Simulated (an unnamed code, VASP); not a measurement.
## InAs in two plane-wave programs

One calculation is typed for both programs; each brings its own data sets. How far apart do they land? The cell is taken from a series of runs on this material, whose earlier steps may have relaxed, scaled, displaced or heated it; both programs get it as it stands.

Program: the unnamed code. Level of theory: plane waves, with VASP 6.6.1 beside it; PBEsol. Results are calculated unless marked as measured.

### 1. Starting point

It takes space group F-43m (No. 216, cubic). Conventional cell: a = 6.147 Å, b = 6.147 Å, c = 6.147 Å, α = 90.00°, β = 90.00°, γ = 90.00°. Nearest to In lie 4 As at 2.66 Å. Nearest to As lie 4 In at 2.66 Å. Farther neighbours are not listed.

As a file:

```cif
data_structure
_symmetry_space_group_name_H-M 'P 1'
_symmetry_Int_Tables_number 1
_cell_length_a 4.3468
_cell_length_b 4.3468
_cell_length_c 4.3468
_cell_angle_alpha 60.000
_cell_angle_beta 60.000
_cell_angle_gamma 60.000
_cell_volume 58.08
loop_
_atom_site_label
_atom_site_type_symbol
_atom_site_fract_x
_atom_site_fract_y
_atom_site_fract_z
_atom_site_occupancy
In1 In 0.00000 0.00000 0.00000 1
As2 As 0.25000 0.25000 0.25000 1
```

### 2. VASP: zone-centre phonons, PBEsol

Second derivatives magnify differences that forces hide, and they need a tight electronic threshold.

Lines of VASP's logs that name or quote its potential files are left out.

The input, INCAR:

```
SYSTEM = InAs
PREC = Accurate
ENCUT = 500
EDIFF = 1E-08
NELM = 120
ISMEAR = 1
SIGMA = 0.2
LREAL = .FALSE.
ALGO = Normal
GGA = PS
NBANDS = 15
LORBIT = 11
LWAVE = .FALSE.
LCHARG = .FALSE.
ISIF = 2
IBRION = 8
LASPH = .TRUE.
GGA_COMPAT = .FALSE.
KPAR = 2
```

The input, POSCAR:

```
InAs
1.0
    0.0000000000      3.0736757229      3.0736757229
    3.0736757229      0.0000000000      3.0736757229
    3.0736757229      3.0736757229      0.0000000000
In As
1 1
Direct
    0.0000000000      0.0000000000      0.0000000000
    0.2500000000      0.2500000000      0.2500000000
```

The input, KPOINTS:

```
Automatic mesh
0
Gamma
12 12 12
0 0 0
```

PAW data sets: In_d and As (PBE family, release 64).

Command:

```bash
$ mpirun -np 2 vasp_std
```

Numbers of over 12 decimals in the logs are rounded to 6 here.

What it wrote:

```text
[banner, memory and clock lines left out]
running    2 mpi-ranks, on    1 nodes
 distrk:  each k-point on    1 cores,    2 groups
 distr:  one band on    1 cores,    1 groups

 POSCAR found type information on POSCAR InAs
 POSCAR found :  2 types and       2 ions
|                                                                             |
|               ----> ADVICE to this user running VASP <----                  |
|                                                                             |
|     You enforced a specific xc type in the INCAR file but a different       |
|     [... a line on the potential file left out ...]
|     I HOPE YOU KNOW WHAT YOU ARE DOING!                                     |
|                                                                             |

 LDA part: xc-table for (Slater+PW92), standard interpolation
 POSCAR, INCAR and KPOINTS ok, starting setup
 FFT: planning ... GRIDC
 FFT: planning ... GRID_SOFT
 FFT: planning ... GRID
 WAVECAR not read
 entering main loop
       N       E                     dE             d eps       ncg     rms          rms(c)
DAV:   1     0.111240489010E+03    0.11124E+03   -0.80818E+03  2167   0.123E+03
DAV:   2    -0.857096597332E+00   -0.11210E+03   -0.10759E+03  2314   0.297E+02
DAV:   3    -0.855106154252E+01   -0.76940E+01   -0.76500E+01  2755   0.786E+01
DAV:   4    -0.875495645454E+01   -0.20389E+00   -0.20384E+00  2642   0.145E+01
DAV:   5    -0.876386868539E+01   -0.89122E-02   -0.89121E-02  3306   0.258E+00    0.410E+00
DAV:   6    -0.851220841182E+01    0.25166E+00   -0.39606E-01  3371   0.114E+01    0.224E+00
DAV:   7    -0.848434936316E+01    0.27859E-01   -0.10163E-01  3045   0.315E+00    0.665E-01
DAV:   8    -0.848288333420E+01    0.14660E-02   -0.11422E-02  2814   0.128E+00    0.173E-01
DAV:   9    -0.848314668030E+01   -0.26335E-03   -0.84713E-04  2714   0.285E-01    0.100E-01
DAV:  10    -0.848321273491E+01   -0.66055E-04   -0.11210E-04  3334   0.141E-01    0.607E-02
DAV:  11    -0.848323257256E+01   -0.19838E-04   -0.54446E-05  2440   0.969E-02    0.453E-02
DAV:  12    -0.848323285179E+01   -0.27923E-06   -0.50225E-06  2409   0.214E-02    0.860E-03
DAV:  13    -0.848323297171E+01   -0.11992E-06   -0.10722E-06  2874   0.589E-03    0.417E-03
DAV:  14    -0.848323296922E+01    0.24907E-08   -0.62000E-08  2588   0.247E-03
   1 F= -.84832330E+01 E0= -.84833943E+01  d E =0.483938E-03
 Linear response reoptimize wavefunctions to high precision
DAV:   1    -0.848323301881E+01   -0.49587E-07   -0.27006E-09  2593   0.700E-04
DAV:   2    -0.848323301883E+01   -0.16598E-10   -0.34592E-10  1794   0.152E-04
 Linear response DOF=           2
 Linear response progress:
  Degree of freedom:   1/  2
       N       E                     dE             d eps       ncg     rms          rms(c)
RMM:   1    -0.233639803387E+00   -0.23364E+00   -0.10631E-01 11345   0.480E+00
RMM:   2    -0.236097051927E+00   -0.24572E-02   -0.12305E-02 14223   0.100E+00    0.760E-02
RMM:   3    -0.236007111999E+00    0.89940E-04   -0.14673E-03 15467   0.310E-01    0.365E-02
RMM:   4    -0.235782446336E+00    0.22467E-03   -0.12214E-04 15922   0.105E-01    0.205E-02
RMM:   5    -0.235713914392E+00    0.68532E-04   -0.29391E-05 16331   0.388E-02    0.723E-03
RMM:   6    -0.235703968044E+00    0.99463E-05    0.90707E-06 16412   0.132E-02    0.192E-03
RMM:   7    -0.235715245527E+00   -0.11277E-04    0.40158E-06 16825   0.393E-03    0.807E-04
RMM:   8    -0.235715373724E+00   -0.12820E-06    0.10065E-06 16439   0.168E-03    0.262E-04
RMM:   9    -0.235715402751E+00   -0.29027E-07    0.26995E-06 17408   0.739E-04    0.100E-04
RMM:  10    -0.235715602942E+00   -0.20019E-06    0.12884E-06 17329   0.324E-04    0.245E-05
RMM:  11    -0.235715701254E+00   -0.98312E-07    0.94481E-07 17221   0.174E-04    0.213E-05
RMM:  12    -0.235715793984E+00   -0.92730E-07    0.34319E-07 18280   0.106E-04    0.177E-05
RMM:  13    -0.235715795304E+00   -0.13201E-08    0.26503E-07 16332   0.756E-05    0.186E-05
RMM:  14    -0.235715807047E+00   -0.11743E-07    0.91547E-08 17955   0.555E-05    0.239E-05
RMM:  15    -0.235715810714E+00   -0.36665E-08    0.78937E-08 15757   0.454E-05    0.148E-05
 first order change of Fermi-energy  -0.48398E-04
 force on displaced ion       1 direction 1 :  -6.714  -0.000  -0.000
 Linear response progress:
  Degree of freedom:   2/  2
       N       E                     dE             d eps       ncg     rms          rms(c)
RMM:   1    -0.465894538106E-01   -0.46589E-01    0.65685E-02 17133   0.147E+00
RMM:   2    -0.443528267363E-01    0.22366E-02    0.14370E-03 13230   0.537E-01    0.101E-01
RMM:   3    -0.450039966255E-01   -0.65117E-03   -0.17212E-03 15510   0.225E-01    0.445E-02
RMM:   4    -0.451956768317E-01   -0.19168E-03   -0.12882E-04 15719   0.758E-02    0.111E-02
RMM:   5    -0.452355472877E-01   -0.39870E-04   -0.14400E-05 16080   0.306E-02    0.500E-03
RMM:   6    -0.452221347668E-01    0.13413E-04   -0.14489E-06 15621   0.828E-03    0.150E-03
RMM:   7    -0.452197519150E-01    0.23829E-05   -0.19334E-07 17004   0.246E-03    0.879E-04
RMM:   8    -0.452206635101E-01   -0.91160E-06   -0.63564E-08 15524   0.110E-03    0.399E-04
RMM:   9    -0.452212888196E-01   -0.62531E-06    0.11525E-08 16241   0.364E-04    0.843E-05
RMM:  10    -0.452213122723E-01   -0.23453E-07    0.71523E-09 17573   0.152E-04    0.480E-05
RMM:  11    -0.452213093868E-01    0.28855E-08   -0.45283E-08 16896   0.629E-05    0.115E-05
 first order change of Fermi-energy   0.31073E-03
 force on displaced ion       2 direction 1 :  -6.685   0.000   0.000
 Linear response finished
```

OUTCAR, selected parts (step 2):

```text
ion  position               nearest neighbor table
   1  0.000  0.000  0.000-   2 2.66   2 2.66   2 2.66   2 2.66
   2  0.250  0.250  0.250-   1 2.66   1 2.66   1 2.66   1 2.66

  LATTYP: Found a face centered cubic cell.
 ALAT       =     6.1473514458

 Subroutine GETGRP returns: Found 24 space group operations
 (whereof 24 operations were pure point group operations)

The static configuration has the point symmetry T_d .

 Found     72 irreducible k-points:

   k-points           NKPTS =     72   k-points in BZ     NKDIM =     72   number of bands    NBANDS=     15

   dimension x,y,z NGX =    32 NGY =   32 NGZ =   32
   dimension x,y,z NGXF=    64 NGYF=   64 NGZF=   64

   ENCUT  =  500.0 eV  36.75 Ry    6.06 a.u.   7.93  7.93  7.93*2*pi/ulx,y,z

   NELECT =      18.0000    total number of electrons

 k-points in reciprocal lattice and weights: Automatic mesh
   0.00000000  0.00000000  0.00000000       0.001
   0.08333333  0.00000000  0.00000000       0.005
   0.16666667  0.00000000  0.00000000       0.005
   0.25000000  0.00000000  0.00000000       0.005
   0.33333333  0.00000000  0.00000000       0.005
   0.41666667  0.00000000  0.00000000       0.005
   0.50000000  0.00000000  0.00000000       0.002
   0.08333333  0.08333333  0.00000000       0.003
   0.16666667  0.08333333  0.00000000       0.014
[...]
-0.33333333  0.50000000  0.16666667       0.007
  -0.25000000  0.50000000  0.25000000       0.003

 average (electrostatic) potential at core
       1 -96.8539       2 -49.9502

  Total       -0.5291923     -0.5291923     -0.5291923     -0.0000000      0.0000000      0.0000000
  in kB      -14.5988930    -14.5988930    -14.5988930     -0.0000000      0.0000000      0.0000000
  external PRESSURE =     -14.5988930 kB  Pullay stress =       0.0000000 kB

  energy-cutoff  :      500.00
  volume of cell :       58.08
      direct lattice vectors                 reciprocal lattice vectors
     0.000000000  3.073675723  3.073675723    -0.162671682  0.162671682  0.162671682
     3.073675723  0.000000000  3.073675723     0.162671682 -0.162671682  0.162671682
     3.073675723  3.073675723  0.000000000     0.162671682  0.162671682 -0.162671682

 POSITION                                       TOTAL-FORCE (eV/Angst)
 -----------------------------------------------------------------------------------
      0.00000      0.00000      0.00000         0.000000      0.000000      0.000000
      1.53684      1.53684      1.53684        -0.000000     -0.000000     -0.000000
 -----------------------------------------------------------------------------------
    total drift:                               -0.000000     -0.000000      0.000000

 Eigenvectors and eigenvalues of the dynamical matrix
 ----------------------------------------------------

   1 f  =    6.008281 THz    37.751143 2PiTHz  200.414681 cm-1    24.848242 meV
             X         Y         Z           dx          dy          dz
      0.000000  0.000000  0.000000    -0.629203    0.000000    0.000000
      1.536838  1.536838  1.536838     0.777241    0.000000    0.000000

   2 f  =    6.008281 THz    37.751143 2PiTHz  200.414681 cm-1    24.848242 meV
             X         Y         Z           dx          dy          dz
      0.000000  0.000000  0.000000     0.000000    0.629203    0.000000
      1.536838  1.536838  1.536838     0.000000   -0.777241    0.000000

   3 f  =    6.008281 THz    37.751143 2PiTHz  200.414681 cm-1    24.848242 meV
             X         Y         Z           dx          dy          dz
      0.000000  0.000000  0.000000     0.000000    0.000000   -0.629203
      1.536838  1.536838  1.536838     0.000000    0.000000    0.777241

   4 f/i=    0.006354 THz     0.039924 2PiTHz    0.211948 cm-1     0.026278 meV
             X         Y         Z           dx          dy          dz
      0.000000  0.000000  0.000000     0.000000   -0.777241    0.000000
      1.536838  1.536838  1.536838     0.000000   -0.629203    0.000000

   5 f/i=    0.006354 THz     0.039924 2PiTHz    0.211948 cm-1     0.026278 meV
             X         Y         Z           dx          dy          dz
      0.000000  0.000000  0.000000     0.000000    0.000000    0.777241
      1.536838  1.536838  1.536838     0.000000    0.000000    0.629203

   6 f/i=    0.006354 THz     0.039924 2PiTHz    0.211948 cm-1     0.026278 meV
             X         Y         Z           dx          dy          dz
      0.000000  0.000000  0.000000    -0.777241    0.000000    0.000000
      1.536838  1.536838  1.536838    -0.629203    0.000000    0.000000

 ELASTIC MODULI CONTR FROM IONIC RELAXATION (kBar)
 Direction    XX          YY          ZZ          XY          YZ          ZX
 --------------------------------------------------------------------------------
 XX          -0.0000      0.0000      0.0000     -0.0000      0.0000      0.0000
 YY           0.0000     -0.0000      0.0000     -0.0000     -0.0000     -0.0000
 ZZ           0.0000      0.0000     -0.0000      0.0000     -0.0000      0.0000
 XY          -0.0000     -0.0000      0.0000   -161.1171     -0.0000      0.0000
 YZ           0.0000     -0.0000     -0.0000     -0.0000   -161.1171     -0.0000
 ZX           0.0000     -0.0000      0.0000      0.0000     -0.0000   -161.1171
 --------------------------------------------------------------------------------
```

Energies printed during the response cycles are not total energies of the cell.

[end of part 1 of 2]

[Lines on the potential files, build, host, timing and source positions are cut from VASP's logs without a mark.]

[Logs are printed without paths, hosts, clocks, repeated set-up lines and the standing remarks that a program may print on its own settings, such as how far it seeks lower states.]

[Hosts, paths, dates, database ids (printed as entryN), source tags and the programs' standing remarks are cut or masked in the printed files.]

[VASP runs that did not converge can be left out without a line of their own.]
